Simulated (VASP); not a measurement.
# Li3ClO (Pm-3m) in VASP: single point with PBEsol

Aim: the single point of Li3ClO with PBEsol.

All numbers are computed with VASP 6.6.1; they aren't measurements. Logs are shortened: lines on timing, memory, paths and dates and some standing lists are left out, and cuts for length are marked.

## Step 1: The structure

The structure is cubic, space group Pm-3m (No. 221). The conventional cell has a = 3.908 Å, b = 3.908 Å, c = 3.908 Å, α = 90.00°, β = 90.00°, γ = 90.00°. Li (site symmetry 4/mmm) has 2 O at 1.95 Å as nearest neighbours. Around Cl (site symmetry m-3m) lie 12 Li at 2.76 Å. O (site symmetry m-3m) has 6 Li at 1.95 Å as nearest neighbours.

The cell comes from a database or a generator and needn't be the stable form of this composition.

## Step 2: Single point, PBEsol

INCAR

```
SYSTEM = Li3ClO
PREC = Accurate
ENCUT = 520
EDIFF = 1E-7
ISMEAR = 0
SIGMA = 0.01
LREAL = .FALSE.
LASPH = .TRUE.
NELM = 60
ALGO = Normal
ISIF = 2
LWAVE = .FALSE.
LCHARG = .FALSE.
GGA = PS
NBANDS = 19
```

KPOINTS

```
regular mesh
0
G
  6 6 6
  0 0 0
```

POSCAR

```
Li3ClO
1.0
    3.9083370000      0.0000000000      0.0000000000
    0.0000000000      3.9083370000      0.0000000000
    0.0000000000      0.0000000000      3.9083370000
Li Cl O
3 1 1
Direct
    0.0000000000      0.5000000000      0.5000000000
    0.5000000000      0.0000000000      0.5000000000
    0.5000000000      0.5000000000      0.0000000000
    0.0000000000      0.0000000000      0.0000000000
    0.5000000000      0.5000000000      0.5000000000
```

Potentials or basis: VASP PAW PBE potentials, release 64 (Li_sv, Cl, O).

Launch:

```sh
> cat potpaw_PBE.64/Li_sv/POTCAR potpaw_PBE.64/Cl/POTCAR potpaw_PBE.64/O/POTCAR > POTCAR
> mpirun -np 1 vasp_std > vasp.out
```

OUTCAR:

```text
SYSTEM = Li3ClO
   PREC = Accurate
   ENCUT = 520
   EDIFF = 1E-7
   ISMEAR = 0
   LREAL = .FALSE.
   LASPH = .TRUE.
   NELM = 60
   ISIF = 2
   GGA = PS

 ion  position               nearest neighbor table
   1  0.000  0.500  0.500-   5 1.95   5 1.95
   2  0.500  0.000  0.500-   5 1.95   5 1.95
   3  0.500  0.500  0.000-   5 1.95   5 1.95
   4  0.000  0.000  0.000-
   5  0.500  0.500  0.500-   1 1.95   2 1.95   3 1.95   3 1.95   2 1.95   1 1.95

  LATTYP: Found a simple cubic cell.
 ALAT       =     3.9083370000

  Lattice vectors:

 A1 = (   3.9083370000,   0.0000000000,   0.0000000000)
 A2 = (   0.0000000000,   3.9083370000,   0.0000000000)
 A3 = (   0.0000000000,   0.0000000000,   3.9083370000)

Analysis of symmetry for initial positions (statically):
=====================================================================
 Subroutine PRICEL returns:
 Original cell was already a primitive cell.

 Routine SETGRP: Setting up the symmetry group for a
 simple cubic supercell.

 Subroutine GETGRP returns: Found 48 space group operations
[... 9 lines left out ...]

 Routine SETGRP: Setting up the symmetry group for a
 simple cubic supercell.

 Subroutine GETGRP returns: Found 48 space group operations
[... 11 lines left out ...]
                                     Primitive cell

  volume of cell :      59.7002

  direct lattice vectors                    reciprocal lattice vectors
     3.908337000  0.000000000  0.000000000     0.255863299  0.000000000  0.000000000
     0.000000000  3.908337000  0.000000000     0.000000000  0.255863299  0.000000000
     0.000000000  0.000000000  3.908337000     0.000000000  0.000000000  0.255863299

  length of vectors
     3.908337000  3.908337000  3.908337000     0.255863299  0.255863299  0.255863299

  position of ions in fractional coordinates (direct lattice)
     0.000000000  0.500000000  0.500000000
     0.500000000  0.000000000  0.500000000
     0.500000000  0.500000000  0.000000000
     0.000000000  0.000000000  0.000000000
     0.500000000  0.500000000  0.500000000

  ion indices of the primitive-cell ions
   primitive index   ion index
                 1           1
                 2           2
                 3           3
                 4           4
                 5           5

----------------------------------------------------------------------------------------

 KPOINTS: regular mesh

Automatic generation of k-mesh.
 Grid dimensions read from file:
 generate k-points for:    6    6    6

 Generating k-lattice:

  Cartesian coordinates                     Fractional coordinates (reciprocal lattice)
     0.042643883  0.000000000  0.000000000     0.166666667  0.000000000  0.000000000
     0.000000000  0.042643883  0.000000000     0.000000000  0.166666667  0.000000000
     0.000000000  0.000000000  0.042643883     0.000000000  0.000000000  0.166666667

  Length of vectors
     0.042643883  0.042643883  0.042643883

  Shift w.r.t. Gamma in fractional coordinates (k-lattice)
     0.000000000  0.000000000  0.000000000

 Subroutine IBZKPT returns following result:
 ===========================================

 Found     20 irreducible k-points:

 Following reciprocal coordinates:
            Coordinates               Weight
  0.000000  0.000000  0.000000      1.000000
  0.166667  0.000000  0.000000      6.000000
  0.333333  0.000000  0.000000      6.000000
  0.500000  0.000000  0.000000      3.000000
  0.166667  0.166667  0.000000     12.000000
  0.333333  0.166667  0.000000     24.000000
[... 12 lines left out ...]
  0.500000  0.500000  0.333333      6.000000
  0.500000  0.500000  0.500000      1.000000
   k-points           NKPTS =     20   k-points in BZ     NKDIM =     20   number of bands    NBANDS=     19
   number of dos      NEDOS =    301   number of ions     NIONS =      5
   total plane-waves  NPLWV =  27000
   dimension x,y,z NGX =    30 NGY =   30 NGZ =   30
   dimension x,y,z NGXF=    60 NGYF=   60 NGZF=   60
   ions per type =               3   1   1
   NGX,Y,Z   is equivalent  to a cutoff of  12.76, 12.76, 12.76 a.u.
   NGXF,Y,Z  is equivalent  to a cutoff of  25.52, 25.52, 25.52 a.u.
 SYSTEM =  Li3ClO
   PREC   = accura    normal or accurate (medium, high low for compatibility)
   ISTART =      0    job   : 0-new  1-cont  2-samecut
   ICHARG =      2    charge: 1-file 2-atom 10-const
   ISPIN  =      1    spin polarized calculation?
   LNONCOLLINEAR =      F non collinear calculations
   LSORBIT =      F    spin-orbit coupling
   LASPH  =      T    aspherical Exc in radial PAW
   ENCUT  =  520.0 eV  38.22 Ry    6.18 a.u.   7.27  7.27  7.27*2*pi/ulx,y,z
   NELM   =     60;   NELMIN=  2; NELMDL= -5     # of ELM steps
   EDIFF  = 0.1E-06   stopping-criterion for ELM
   LREAL  =      F    real-space projection
   EDIFFG = 0.1E-05   stopping-criterion for IOM
   NSW    =      0    number of steps for IOM
   IBRION =     -1    ionic relax: 0-MD 1-quasi-New 2-CG
   NFREE  =      0    steps in history (QN), initial steepest desc. (CG)
   ISIF   =      2    stress and relaxation
   ISYM   =      2    0-nonsym 1-usesym 2-fastsym
   POTIM  = 0.5000    time-step for ionic-motion
   TEBEG  =    0.0;   TEEND  =   0.0 temperature during run
   PSTRESS=    0.0 pullay stress
   NELECT =      22.0000    total number of electrons
   NUPDOWN=      -1.0000    fix difference up-down
   EMIN   =  10.00;   EMAX   =-10.00  energy-range for DOS
   EFERMI =   0.00;   METHOD = LEGACY
   ISMEAR =     0;   SIGMA  =   0.01  broadening in eV -4-tet -1-fermi 0-gaus
   EFERMI_NEDOS =   21; number of points for ismear=-14 and -15
   IALGO  =     38    algorithm
   IMIX   =      4    mixing-type and parameters
     AMIX     =   0.40;   BMIX     =  1.00
     AMIX_MAG =   1.60;   BMIX_MAG =  1.00
  volume/ion in A,a.u.               =      11.94        80.58
  Fermi-wavevector in a.u.,A,eV,Ry     =   1.173700  2.217971 18.742996  1.377571
  Thomas-Fermi vector in A             =   2.310109
   LORBIT       =      0    0 simple, 1 ext, 2 COOP (PROOUT), +10 PAW based schemes
   GGA     = PS    functional components
   LHFCALC =     F    Hartree Fock is set to
   AEXX    =    0.0000 exact exchange contribution
   IVDW    =     0    specifies the selected vdW correction
   LEPSILON=     F    determine dielectric tensor
   LRPA    =     F    only Hartree local field effects (RPA)
 non-spin polarized calculation
 Gauss-broadening in eV      SIGMA  =   0.01
  energy-cutoff  :      520.00
  volume of cell :       59.70
 maximum number of plane-waves:      1640
 NGX is ok and might be reduce to    30
   NGX = 15   NGY = 15   NGZ = 15

 number of electron      21.9999974 magnetization

 Free energy of the ion-electron system (eV)
  ---------------------------------------------------
  ext. energy  EPLUGINS =         0.00000000
  ---------------------------------------------------
  free energy    TOTEN  =       -22.30069797 eV

  energy without entropy =      -22.30069797  energy(sigma->0) =      -22.30069797

 E-fermi :   1.7738     XC(G=0):  -9.2677

 val. band max:        1.6261512847   @ k =   0.5000   0.5000   0.0000
 cond. band min:       6.2381656329   @ k =   0.0000   0.0000   0.0000
 fundamental gap:      4.6120143481
 Fermi energy:         1.7737540344

 k-point     1 :       0.0000    0.0000    0.0000
  band No.  band energies     occupation
      1     -41.2150      2.00000
      2     -41.1454      2.00000
      3     -41.1454      2.00000
      4     -13.4047      2.00000
      5     -12.5338      2.00000
      6      -1.3521      2.00000
[... 11 lines left out ...]
     18      13.7135      0.00000
     19      13.7135      0.00000

 k-point     2 :       0.1667    0.0000    0.0000
  band No.  band energies     occupation
      1     -41.2107      2.00000
      2     -41.1496      2.00000
      3     -41.1456      2.00000
      4     -13.3549      2.00000
      5     -12.5906      2.00000
      6      -1.4814      2.00000
[... 11 lines left out ...]
     18      13.2135      0.00000
     19      13.2135      0.00000

 k-point     3 :       0.3333    0.0000    0.0000
  band No.  band energies     occupation
      1     -41.1999      2.00000
      2     -41.1597      2.00000
      3     -41.1453      2.00000
      4     -13.2259      2.00000
      5     -12.7321      2.00000
      6      -1.7602      2.00000
[... 11 lines left out ...]
     18      12.7257      0.00000
     19      13.2338      0.00000

 k-point     4 :       0.5000    0.0000    0.0000
  band No.  band energies     occupation
      1     -41.1916      2.00000
      2     -41.1678      2.00000
      3     -41.1452      2.00000
      4     -13.1214      2.00000
      5     -12.8424      2.00000
      6      -1.9045      2.00000
[... 11 lines left out ...]
     18      12.4940      0.00000
     19      14.6810      0.00000

 k-point     5 :       0.1667    0.1667    0.0000
  band No.  band energies     occupation
      1     -41.2066      2.00000
      2     -41.1511      2.00000
      3     -41.1477      2.00000
      4     -13.3126      2.00000
      5     -12.6340      2.00000
      6      -1.6199      2.00000
[... 11 lines left out ...]
     18      13.0244      0.00000
     19      13.6167      0.00000
[... 246 lines left out ...]
      2     -41.1616      2.00000
      3     -41.1616      2.00000
      4     -13.2055      2.00000
      5     -12.6764      2.00000
      6      -1.8255      2.00000
[... 11 lines left out ...]
     18      14.9579      0.00000
     19      15.6957      0.00000

 k-point    18 :       0.5000    0.3333    0.3333
  band No.  band energies     occupation
      1     -41.1731      2.00000
      2     -41.1671      2.00000
      3     -41.1615      2.00000
      4     -13.2163      2.00000
      5     -12.6494      2.00000
      6      -2.1059      2.00000
[... 11 lines left out ...]
     18      14.3494      0.00000
     19      16.0433      0.00000

 k-point    19 :       0.5000    0.5000    0.3333
  band No.  band energies     occupation
      1     -41.1672      2.00000
      2     -41.1670      2.00000
      3     -41.1670      2.00000
      4     -13.2327      2.00000
      5     -12.6149      2.00000
      6      -2.0611      2.00000
[... 11 lines left out ...]
     18      13.5503      0.00000
     19      16.5407      0.00000

 k-point    20 :       0.5000    0.5000    0.5000
  band No.  band energies     occupation
      1     -41.1670      2.00000
      2     -41.1670      2.00000
      3     -41.1670      2.00000
      4     -13.2498      2.00000
      5     -12.5795      2.00000
      6      -1.9626      2.00000
[... 11 lines left out ...]
     18      12.3758      0.00000
     19      16.9369      0.00000

------------------------ aborting loop because EDIFF is reached ----------------------------------------

  FORCE on cell =-STRESS in cart. coord.  units (eV):
  Direction    XX          YY          ZZ          XY          YZ          ZX
  --------------------------------------------------------------------------------------
  -------------------------------------------------------------------------------------
  Total       -0.9809276     -0.9809276     -0.9809276     -0.0000000     -0.0000000     -0.0000000
  in kB      -26.3251902    -26.3251902    -26.3251902     -0.0000000     -0.0000000     -0.0000000
  external PRESSURE =     -26.3251902 kB  Pullay stress =       0.0000000 kB

 VOLUME and BASIS-vectors are now :
 -----------------------------------------------------------------------------
  energy-cutoff  :      520.00
  volume of cell :       59.70
      direct lattice vectors                 reciprocal lattice vectors
     3.908337000  0.000000000  0.000000000     0.255863299  0.000000000  0.000000000
     0.000000000  3.908337000  0.000000000     0.000000000  0.255863299  0.000000000
     0.000000000  0.000000000  3.908337000     0.000000000  0.000000000  0.255863299

 POSITION                                       TOTAL-FORCE (eV/Angst)
 -----------------------------------------------------------------------------------
      0.00000      1.95417      1.95417         0.000000      0.000000      0.000000
      1.95417      0.00000      1.95417         0.000000      0.000000      0.000000
      1.95417      1.95417      0.00000         0.000000      0.000000      0.000000
      0.00000      0.00000      0.00000         0.000000      0.000000      0.000000
      1.95417      1.95417      1.95417         0.000000      0.000000      0.000000
 -----------------------------------------------------------------------------------
    total drift:                                0.000000      0.000000      0.000000

  FREE ENERGIE OF THE ION-ELECTRON SYSTEM (eV)
  ---------------------------------------------------
  free  energy   TOTEN  =       -22.3006979721 eV

  energy  without entropy=      -22.3006979721  energy(sigma->0) =      -22.30069797
```

It took 22 s on 1 thread of Intel Xeon Platinum 8259CL at 2.50GHz (Skylake/Cascade Lake), shared host; peak memory 0.17 GiB.

What came out:

* Free energy: -22.3007 eV
* Band gap on the k mesh: 4.61 eV, indirect (least direct gap 4.70 eV)

Caveat: the cutoff is under 1.25 times the usual one of these potentials, so pressure, stress and relaxed cells hold a basis-set (Pulay) error; the PAW data sets were made with another functional, which shifts forces and pressure a little. A k mesh can miss the band edges.
